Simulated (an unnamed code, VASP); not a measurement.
# Cross-check of AlN between VASP and the unnamed code

One calculation is typed for both programs; each brings its own data sets. How far apart do they land? The cell is taken from a series of runs on this material, whose earlier steps may have relaxed, scaled, displaced or heated it; both programs get it as it stands.

Calculated with the unnamed code; plane waves, with VASP 6.6.1 beside it; LDA.

## Step 1: The starting structure

Symmetry: Fm-3m, No. 225, cubic system. The conventional cell has a = 4.018 Å, b = 4.018 Å, c = 4.018 Å, α = 90.00°, β = 90.00°, γ = 90.00°. Nearest to Al lie 6 N at 2.01 Å. N has 6 Al at 2.01 Å nearest. Farther neighbours and most contacts between anions are not listed.

As a file:

```xyz
2
Lattice="-2.0088 0.0000 2.0088 0.0000 2.0088 2.0088 -2.0088 2.0088 0.0000" Properties=species:S:1:pos:R:3 pbc="T T T"
Al   -2.0088    2.0088    2.0088
N     0.0000    0.0000    0.0000
```

## Step 2: VASP: zone-centre phonons, LDA

Second derivatives magnify differences that forces hide, and they need a tight electronic threshold.

Lines of VASP's logs that name or quote its potential files are left out.

Input file INCAR:

```
SYSTEM = AlN
PREC = Accurate
ENCUT = 600
EDIFF = 1E-08
NELM = 120
ISMEAR = 0
SIGMA = 0.01
LREAL = .FALSE.
ALGO = Normal
GGA = PW92
NBANDS = 10
LORBIT = 11
LWAVE = .FALSE.
LCHARG = .FALSE.
ISIF = 2
IBRION = 8
LEPSILON = .TRUE.
LASPH = .TRUE.
GGA_COMPAT = .FALSE.
EFERMI = MIDGAP
KPAR = 2
```

Input file POSCAR:

```
AlN
1.0
   -2.0087799350      0.0000000000      2.0087799350
    0.0000000000      2.0087799350      2.0087799350
   -2.0087799350      2.0087799350      0.0000000000
Al N
1 1
Direct
    0.5000000000      0.5000000000      0.5000000000
    0.0000000000      0.0000000000      0.0000000000
```

Input file KPOINTS:

```
Automatic mesh
0
Gamma
8 8 8
0 0 0
```

Potentials, in the order of the species: Al and N (LDA family, release 64).

Run with:

```console
$ mpirun -np 2 vasp_std
```

Output:

```text
[banner, memory and clock lines left out]
running    2 mpi-ranks, on    1 nodes
 distrk:  each k-point on    1 cores,    2 groups
 distr:  one band on    1 cores,    1 groups

 POSCAR found type information on POSCAR AlN
 POSCAR found :  2 types and       2 ions
|                                                                             |
|               ----> ADVICE to this user running VASP <----                  |
|                                                                             |
|     You enforced a specific xc type in the INCAR file but a different       |
|     [... a line on the potential file left out ...]
|     I HOPE YOU KNOW WHAT YOU ARE DOING!                                     |
|                                                                             |

 LDA part: xc-table for (Slater(with rela. corr.)+PW92), standard interpolation
 POSCAR, INCAR and KPOINTS ok, starting setup
 FFT: planning ... GRIDC
 FFT: planning ... GRID_SOFT
 FFT: planning ... GRID
 WAVECAR not read
 entering main loop
       N       E                     dE             d eps       ncg     rms          rms(c)
DAV:   1     0.805177642158E+01    0.80518E+01   -0.47219E+03   580   0.835E+02
DAV:   2    -0.176011248508E+02   -0.25653E+02   -0.25132E+02   736   0.126E+02
DAV:   3    -0.181451952990E+02   -0.54407E+00   -0.54306E+00   714   0.171E+01
DAV:   4    -0.181464727656E+02   -0.12775E-02   -0.12774E-02   672   0.960E-01
DAV:   5    -0.181464780401E+02   -0.52745E-05   -0.52745E-05   652   0.634E-02    0.777E+00
DAV:   6    -0.162991271145E+02    0.18474E+01   -0.84954E+00   594   0.164E+01    0.279E+00
DAV:   7    -0.162604808750E+02    0.38646E-01   -0.12178E-01   658   0.277E+00    0.170E+00
DAV:   8    -0.162412373375E+02    0.19244E-01   -0.12947E-02   588   0.113E+00    0.236E-01
DAV:   9    -0.162411705994E+02    0.66738E-04   -0.40585E-04   684   0.125E-01    0.144E-01
DAV:  10    -0.162411718530E+02   -0.12535E-05   -0.12803E-05   618   0.304E-02    0.208E-02
DAV:  11    -0.162411716625E+02    0.19043E-06   -0.20429E-07   702   0.431E-03    0.452E-03
DAV:  12    -0.162411716567E+02    0.58043E-08   -0.18046E-08   552   0.949E-04
   1 F= -.16241172E+02 E0= -.16241172E+02  d E =0.000000E+00
 Linear response reoptimize wavefunctions to high precision
DAV:   1    -0.162411716568E+02   -0.48772E-10   -0.54718E-10   446   0.170E-04
 Linear response G [H, r] |phi>, progress :
  Direction:   1
       N       E                     dE             d eps       ncg     rms
RMM:   1    -0.356342720103E+02   -0.35634E+02   -0.18183E+01  1370   0.473E+01
RMM:   2    -0.316971661985E+02    0.39371E+01   -0.11520E+00   912   0.869E+00
RMM:   3    -0.317035324925E+02   -0.63663E-02   -0.66411E-03   949   0.643E-01
RMM:   4    -0.317035946708E+02   -0.62178E-04   -0.64058E-05   985   0.650E-02
RMM:   5    -0.317035952873E+02   -0.61654E-06   -0.87089E-07   993   0.721E-03
RMM:   6    -0.317035952968E+02   -0.94772E-08    0.62290E-08  1016   0.858E-04
 Linear response G [H, r] |phi>, progress :
  Direction:   2
       N       E                     dE             d eps       ncg     rms
RMM:   1    -0.349006978239E+02   -0.34901E+02    0.18282E+01  1371   0.491E+01
RMM:   2    -0.320653316055E+02    0.28354E+01   -0.13958E+00   917   0.914E+00
RMM:   3    -0.320699543927E+02   -0.46228E-02   -0.93965E-03   952   0.714E-01
RMM:   4    -0.320700126889E+02   -0.58296E-04   -0.90111E-05   993   0.729E-02
RMM:   5    -0.320700136295E+02   -0.94061E-06   -0.12902E-06   998   0.820E-03
RMM:   6    -0.320700136518E+02   -0.22295E-07   -0.96762E-07  1013   0.992E-04
RMM:   7    -0.320700136508E+02    0.10433E-08   -0.42636E-06   910   0.175E-04
RMM:   8    -0.320700137510E+02   -0.10018E-06   -0.26271E-06   770   0.940E-05
RMM:   9    -0.320700137518E+02   -0.88001E-09   -0.24231E-06   705   0.919E-05
RMM:  10    -0.320700137520E+02   -0.12456E-09   -0.13778E-06   627   0.927E-05
RMM:  11    -0.320700137516E+02    0.36650E-09    0.40506E-06   544   0.935E-05
 Linear response G [H, r] |phi>, progress :
  Direction:   3
       N       E                     dE             d eps       ncg     rms
RMM:   1    -0.261329153794E+02   -0.26133E+02    0.95638E+01  1227   0.475E+01
RMM:   2    -0.236816621875E+02    0.24513E+01   -0.10136E+00   908   0.778E+00
RMM:   3    -0.236849283445E+02   -0.32662E-02   -0.61492E-03   951   0.561E-01
RMM:   4    -0.236849485149E+02   -0.20170E-04   -0.61303E-05   961   0.567E-02
RMM:   5    -0.236849489738E+02   -0.45891E-06   -0.81402E-07   962   0.625E-03
RMM:   6    -0.236849489815E+02   -0.77410E-08    0.45297E-08   952   0.776E-04
 Linear response to external field (no local field effect), progress :
  Direction:   1
       N       E                     dE             d eps       ncg     rms          rms(c)
RMM:   1    -0.228561325113E+00   -0.22856E+00   -0.82153E-01  1244   0.212E+00
RMM:   2    -0.230604891002E+00   -0.20436E-02   -0.12822E-03   922   0.215E-01
RMM:   3    -0.230617521116E+00   -0.12630E-04   -0.96388E-06   947   0.192E-02
RMM:   4    -0.230617615182E+00   -0.94066E-07   -0.12152E-07   957   0.189E-03
RMM:   5    -0.230617616420E+00   -0.12380E-08   -0.18214E-09   812   0.235E-04
 change of polarisation eV/A/(eV/A) component  1 :     0.461    -0.217     0.045
 dielectric tensor                  component  1 :     6.148    -2.427     0.506
[...]
RMM:   1    -0.110904838624E+00   -0.11090E+00   -0.30599E-01  1224   0.159E+00
RMM:   2    -0.112017389974E+00   -0.11126E-02   -0.55424E-04   921   0.144E-01
RMM:   3    -0.112022598965E+00   -0.52090E-05   -0.31357E-06   933   0.114E-02
RMM:   4    -0.112022629334E+00   -0.30369E-07   -0.35912E-08   913   0.113E-03
RMM:   5    -0.112022629774E+00   -0.43947E-09   -0.48727E-10   766   0.130E-04
 change of polarisation eV/A/(eV/A) component  3 :     0.045     0.040     0.224
 dielectric tensor                  component  3 :     0.506     0.445     3.501
 Linear response to external field, progress :
  Direction:   1
       N       E                     dE             d eps       ncg     rms          rms(c)
RMM:   1    -0.190483833774E+00   -0.19048E+00   -0.65362E-01  2539   0.197E+00
RMM:   2    -0.192231275889E+00   -0.17474E-02   -0.10095E-03  1868   0.189E-01    0.653E-01
RMM:   3    -0.187226777128E+00    0.50045E-02   -0.20721E-03  1808   0.317E-01    0.384E-01
RMM:   4    -0.192752114746E+00   -0.55253E-02   -0.27872E-03  1824   0.379E-01    0.497E-02
RMM:   5    -0.193649169388E+00   -0.89705E-03   -0.44104E-05  1918   0.570E-02    0.704E-03
RMM:   6    -0.193733374709E+00   -0.84205E-04   -0.19879E-07  1934   0.409E-03    0.301E-03
RMM:   7    -0.193751034810E+00   -0.17660E-04   -0.47081E-08  1956   0.165E-03    0.182E-04
RMM:   8    -0.193752399781E+00   -0.13650E-05   -0.27331E-10  1770   0.128E-04    0.646E-05
RMM:   9    -0.193752520076E+00   -0.12030E-06   -0.12796E-11  1127   0.385E-05    0.459E-06
 change of polarisation eV/A/(eV/A) component  1 :     0.365    -0.131     0.012
 dielectric tensor                  component  1 :     5.073    -1.463     0.131
 Linear response to external field, progress :
  Direction:   2
       N       E                     dE             d eps       ncg     rms          rms(c)
RMM:   1    -0.190658330546E+00   -0.19066E+00   -0.65537E-01  2521   0.196E+00
RMM:   2    -0.192231236173E+00   -0.15729E-02   -0.10200E-03  1872   0.188E-01    0.653E-01
RMM:   3    -0.187226814043E+00    0.50044E-02   -0.20739E-03  1799   0.317E-01    0.384E-01
RMM:   4    -0.192752344200E+00   -0.55255E-02   -0.27906E-03  1811   0.379E-01    0.497E-02
RMM:   5    -0.193649160988E+00   -0.89682E-03   -0.44295E-05  1912   0.571E-02    0.705E-03
RMM:   6    -0.193733409355E+00   -0.84248E-04   -0.20010E-07  1928   0.410E-03    0.302E-03
RMM:   7    -0.193751065525E+00   -0.17656E-04   -0.46987E-08  1948   0.165E-03    0.183E-04
RMM:   8    -0.193752438883E+00   -0.13734E-05   -0.26922E-10  1765   0.127E-04    0.661E-05
RMM:   9    -0.193752566788E+00   -0.12790E-06   -0.29655E-11  1147   0.386E-05    0.458E-06
 change of polarisation eV/A/(eV/A) component  2 :    -0.142     0.365     0.033
 dielectric tensor                  component  2 :    -1.581     5.073     0.372
 Linear response to external field, progress :
  Direction:   3
       N       E                     dE             d eps       ncg     rms          rms(c)
RMM:   1    -0.190447985832E+00   -0.19045E+00   -0.65326E-01  2537   0.197E+00
RMM:   2    -0.192230920905E+00   -0.17829E-02   -0.10222E-03  1872   0.190E-01    0.653E-01
RMM:   3    -0.187226629143E+00    0.50043E-02   -0.20774E-03  1808   0.317E-01    0.384E-01
RMM:   4    -0.192752189595E+00   -0.55256E-02   -0.27952E-03  1824   0.379E-01    0.497E-02
RMM:   5    -0.193649096526E+00   -0.89691E-03   -0.44298E-05  1921   0.571E-02    0.704E-03
RMM:   6    -0.193733421652E+00   -0.84325E-04   -0.19998E-07  1938   0.411E-03    0.301E-03
RMM:   7    -0.193751015076E+00   -0.17593E-04   -0.47096E-08  1956   0.165E-03    0.182E-04
RMM:   8    -0.193752410597E+00   -0.13955E-05   -0.17580E-10  1759   0.128E-04    0.648E-05
RMM:   9    -0.193752517443E+00   -0.10685E-06   -0.12539E-11  1135   0.384E-05    0.455E-06
 change of polarisation eV/A/(eV/A) component  3 :    -0.094     0.018     0.365
 dielectric tensor                  component  3 :    -1.051     0.205     5.073
 Linear response DOF=           2
 Linear response progress:
  Degree of freedom:   1/  2
       N       E                     dE             d eps       ncg     rms          rms(c)
RMM:   1    -0.525529160536E-02   -0.52553E-02    0.34602E-03  2577   0.666E-01
RMM:   2    -0.490781207969E-02    0.34748E-03   -0.14941E-04  1793   0.103E-01    0.681E-02
RMM:   3    -0.483758766258E-02    0.70224E-04   -0.51142E-05  1852   0.464E-02    0.354E-02
RMM:   4    -0.485468870016E-02   -0.17101E-04   -0.37391E-05  1857   0.393E-02    0.684E-03
RMM:   5    -0.485475932942E-02   -0.70629E-07   -0.37076E-07  1877   0.479E-03    0.746E-04
RMM:   6    -0.485434200008E-02    0.41733E-06   -0.20093E-09  1903   0.409E-04    0.301E-04
RMM:   7    -0.485370860645E-02    0.63339E-06   -0.91250E-10  1893   0.235E-04    0.147E-05
RMM:   8    -0.485374609151E-02   -0.37485E-07    0.23179E-12  1987   0.227E-05    0.690E-06
RMM:   9    -0.485374873568E-02   -0.26442E-08    0.74943E-11  1946   0.726E-06    0.467E-07
 first order change of Fermi-energy   0.21699E-05
 force on displaced ion       1 direction 1 :  -7.731   0.000   0.000
 Born effective charge ion    1 direction 1 :   2.940   0.000   0.000
 Linear response progress:
  Degree of freedom:   2/  2
       N       E                     dE             d eps       ncg     rms          rms(c)
RMM:   1    -0.228808566410E+00   -0.22881E+00    0.19075E-01  2261   0.321E+00
RMM:   2    -0.230494044557E+00   -0.16855E-02   -0.19308E-03  1824   0.375E-01    0.183E-01
RMM:   3    -0.231432316433E+00   -0.93827E-03   -0.55994E-04  1666   0.170E-01    0.926E-02
RMM:   4    -0.233373977764E+00   -0.19417E-02   -0.48663E-04  1679   0.156E-01    0.224E-02
RMM:   5    -0.233440657486E+00   -0.66680E-04   -0.11165E-05  1911   0.273E-02    0.156E-03
RMM:   6    -0.233452105724E+00   -0.11448E-04   -0.61189E-08  1921   0.206E-03    0.750E-04
RMM:   7    -0.233453982991E+00   -0.18773E-05   -0.48285E-09  1952   0.554E-04    0.699E-05
RMM:   8    -0.233453075733E+00    0.90726E-06   -0.14421E-10  1993   0.617E-05    0.344E-05
RMM:   9    -0.233452919522E+00    0.15621E-06   -0.78583E-11  2052   0.176E-05    0.123E-06
RMM:  10    -0.233452945000E+00   -0.25479E-07    0.36136E-10  1774   0.684E-06    0.454E-07
RMM:  11    -0.233452945551E+00   -0.55023E-09    0.10023E-09  1296   0.593E-06    0.101E-07
 first order change of Fermi-energy  -0.84839E-03
 force on displaced ion       2 direction 1 :  -7.732   0.000   0.000
 Born effective charge ion    2 direction 1 :  -2.952   0.000   0.000
 Born effective charges drift removed
 Linear response finished
```

From OUTCAR (step 2):

```text
ion  position               nearest neighbor table
   1  0.500  0.500  0.500-   2 2.01   2 2.01   2 2.01   2 2.01   2 2.01   2 2.01
   2  0.000  0.000  0.000-   1 2.01   1 2.01   1 2.01   1 2.01   1 2.01   1 2.01

  LATTYP: Found a face centered cubic cell.
 ALAT       =     4.0175598700

 Subroutine GETGRP returns: Found 48 space group operations
 (whereof 48 operations were pure point group operations)

The static configuration has the point symmetry O_h .

 Found     29 irreducible k-points:

   k-points           NKPTS =     29   k-points in BZ     NKDIM =     29   number of bands    NBANDS=     10

   dimension x,y,z NGX =    24 NGY =   24 NGZ =   24
   dimension x,y,z NGXF=    48 NGYF=   48 NGZF=   48

   ENCUT  =  600.0 eV  44.10 Ry    6.64 a.u.   5.67  5.67  5.67*2*pi/ulx,y,z

   NELECT =       8.0000    total number of electrons

 k-points in reciprocal lattice and weights: Automatic mesh
   0.00000000  0.00000000  0.00000000       0.002
   0.12500000  0.00000000  0.00000000       0.016
   0.25000000  0.00000000  0.00000000       0.016
   0.37500000  0.00000000  0.00000000       0.016
   0.50000000  0.00000000  0.00000000       0.008
   0.12500000  0.12500000  0.00000000       0.012
   0.25000000  0.12500000  0.00000000       0.047
   0.37500000  0.12500000  0.00000000       0.047
   0.50000000  0.12500000  0.00000000       0.047
[...]
-0.37500000  0.50000000  0.12500000       0.023
  -0.25000000  0.50000000  0.25000000       0.012

 average (electrostatic) potential at core
       1 -67.1617       2 -56.6395

  Total       -0.1180782     -0.1180782     -0.1180782     -0.0000000      0.0000000      0.0000000
  in kB      -11.6695270    -11.6695270    -11.6695270     -0.0000000      0.0000000      0.0000000
  external PRESSURE =     -11.6695270 kB  Pullay stress =       0.0000000 kB

  energy-cutoff  :      600.00
  volume of cell :       16.21
      direct lattice vectors                 reciprocal lattice vectors
    -2.008779935  0.000000000  2.008779935    -0.248907305 -0.248907305  0.248907305
     0.000000000  2.008779935  2.008779935     0.248907305  0.248907305  0.248907305
    -2.008779935  2.008779935  0.000000000    -0.248907305  0.248907305 -0.248907305

 POSITION                                       TOTAL-FORCE (eV/Angst)
 -----------------------------------------------------------------------------------
     -2.00878      2.00878      2.00878         0.000000      0.000000      0.000000
      0.00000      0.00000      0.00000        -0.000000     -0.000000     -0.000000
 -----------------------------------------------------------------------------------
    total drift:                                0.000000      0.000000     -0.000000

 MACROSCOPIC STATIC DIELECTRIC TENSOR (including local field effects in DFT)
 ------------------------------------------------------
           5.072942     0.000000    -0.000000
           0.000000     5.072942     0.000000
           0.000000    -0.000000     5.072942
 ------------------------------------------------------

 PIEZOELECTRIC TENSOR (including local field effects)  for field in x, y, z        (C/m^2)
          XX          YY          ZZ          XY          YZ          ZX
  --------------------------------------------------------------------------------
  x     0.00000     0.00000     0.00000     0.00000     0.00000     0.00000
  y     0.00000     0.00000     0.00000     0.00000     0.00000     0.00000
  z     0.00000     0.00000     0.00000     0.00000     0.00000     0.00000

 BORN EFFECTIVE CHARGES (including local field effects) (in |e|, cummulative output)
 ---------------------------------------------------------------------------------
 ion    1
    1     2.94577    -0.00000     0.00000
    2     0.00000     2.94577    -0.00000
    3     0.00000     0.00000     2.94577
 ion    2
    1    -2.94577     0.00000    -0.00000
    2    -0.00000    -2.94577     0.00000
    3     0.00000     0.00000    -2.94577

 Eigenvectors and eigenvalues of the dynamical matrix
 ----------------------------------------------------

   1 f  =   14.317770 THz    89.961200 2PiTHz  477.589387 cm-1    59.213511 meV
             X         Y         Z           dx          dy          dz
     -2.008780  2.008780  2.008780     0.000000    0.584466    0.000000
      0.000000  0.000000  0.000000     0.000000   -0.811419    0.000000

   2 f  =   14.317770 THz    89.961200 2PiTHz  477.589387 cm-1    59.213511 meV
             X         Y         Z           dx          dy          dz
     -2.008780  2.008780  2.008780    -0.584466    0.000000    0.000000
      0.000000  0.000000  0.000000     0.811419    0.000000    0.000000

   3 f  =   14.317770 THz    89.961200 2PiTHz  477.589387 cm-1    59.213511 meV
             X         Y         Z           dx          dy          dz
     -2.008780  2.008780  2.008780     0.000000    0.000000   -0.584466
      0.000000  0.000000  0.000000     0.000000    0.000000    0.811419

   4 f/i=    0.000571 THz     0.003586 2PiTHz    0.019036 cm-1     0.002360 meV
             X         Y         Z           dx          dy          dz
     -2.008780  2.008780  2.008780     0.811419    0.000000    0.000000
      0.000000  0.000000  0.000000     0.584466    0.000000    0.000000

   5 f/i=    0.000571 THz     0.003586 2PiTHz    0.019036 cm-1     0.002360 meV
             X         Y         Z           dx          dy          dz
     -2.008780  2.008780  2.008780     0.000000   -0.811419    0.000000
      0.000000  0.000000  0.000000     0.000000   -0.584466    0.000000

   6 f/i=    0.000571 THz     0.003586 2PiTHz    0.019036 cm-1     0.002360 meV
             X         Y         Z           dx          dy          dz
     -2.008780  2.008780  2.008780     0.000000    0.000000    0.811419
      0.000000  0.000000  0.000000     0.000000    0.000000    0.584466

 MACROSCOPIC STATIC DIELECTRIC TENSOR IONIC CONTRIBUTION
 ------------------------------------------------------
          12.527843     0.000000     0.000000
           0.000000    12.527843    -0.000000
           0.000000    -0.000000    12.527843
 ------------------------------------------------------

 ELASTIC MODULI CONTR FROM IONIC RELAXATION (kBar)
 Direction    XX          YY          ZZ          XY          YZ          ZX
 --------------------------------------------------------------------------------
 XX           0.0000      0.0000      0.0000      0.0000      0.0000      0.0000
 YY           0.0000      0.0000      0.0000      0.0000      0.0000      0.0000
 ZZ           0.0000      0.0000      0.0000      0.0000      0.0000      0.0000
 XY           0.0000      0.0000      0.0000      0.0000      0.0000      0.0000
 YZ           0.0000      0.0000      0.0000      0.0000      0.0000      0.0000
 ZX           0.0000      0.0000      0.0000      0.0000      0.0000      0.0000
 --------------------------------------------------------------------------------

 PIEZOELECTRIC TENSOR IONIC CONTR  for field in x, y, z        (C/m^2)
          XX          YY          ZZ          XY          YZ          ZX
  --------------------------------------------------------------------------------
  x     0.00000     0.00000     0.00000     0.00000     0.00000     0.00000
  y     0.00000     0.00000     0.00000     0.00000     0.00000     0.00000
  z     0.00000     0.00000     0.00000     0.00000     0.00000     0.00000
```

Energies printed during the response cycles are not total energies of the cell.

[end of part 1 of 2]

[Lines on the potential files, build, host, timing and source positions are cut from VASP's logs without a mark.]

[Logs are printed without paths, hosts, clocks, repeated set-up lines and the standing remarks that a program may print on its own settings, such as how far it seeks lower states.]

[Hosts, paths, dates, database ids (printed as entryN), source tags and the programs' standing remarks are cut or masked in the printed files.]

[VASP runs that did not converge can be left out without a line of their own.]
